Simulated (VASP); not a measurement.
Set up this calculation in VASP 6.6.1, as the native input.

```
Task                   : single point
Functional             : PBEsol
Potentials or basis    : VASP PAW PBE potentials, release 64 (Te, As)
Cutoff                 : 500 eV
k mesh                 : 9 × 9 × 9
Occupations            : fermi-dirac, width 0.05 eV
Spin                   : no spin polarisation
Dipole correction      : no
Further INCAR settings : ALGO = Normal; EDIFF = 1e-06; NBANDS = 12
```

The structure of TeAs lies in POSCAR:

```
TeAs
1.0
    0.0000000000      2.9676670000      2.9676670000
    2.9676670000      0.0000000000      2.9676670000
    2.9676670000      2.9676670000      0.0000000000
Te As
1 1
Direct
    0.5000000000      0.5000000000      0.5000000000
    0.0000000000      0.0000000000      0.0000000000
```

The input as run:

INCAR

```
SYSTEM = TeAs
PREC = Accurate ; ENCUT = 500
EDIFF = 1E-6 ; ISMEAR = -1
SIGMA = 0.05 ; LREAL = .FALSE.
LASPH = .TRUE. ; NELM = 120
ALGO = Normal ; ISIF = 2
LWAVE = .FALSE. ; LCHARG = .FALSE.
GGA = PS ; NBANDS = 12
GGA_COMPAT = .FALSE.
```

KPOINTS

```
regular mesh
0
G
  9 9 9
  0 0 0
```

Potentials or basis: VASP PAW PBE potentials, release 64 (Te, As).

Run with:

```bash
$ cat potpaw_PBE.64/Te/POTCAR potpaw_PBE.64/As/POTCAR > POTCAR
$ mpirun -np 1 vasp_std > vasp.out
```

It gave:

| Property | Result |
| --- | --- |
| Pressure | -2.8 GPa |
| Band gap on the k mesh | zero (an odd number of electrons rules out a gap without spin polarisation) |

Caveat: the PAW data sets were made with another functional, which shifts forces and pressure a little; spin-orbit coupling is left out, which moves the levels of the heavy elements.

Run time: 6.6 s on 1 thread of Intel(R) Xeon(R) 6975P-C (Granite Rapids), on a shared host, peak memory 0.18 GiB.
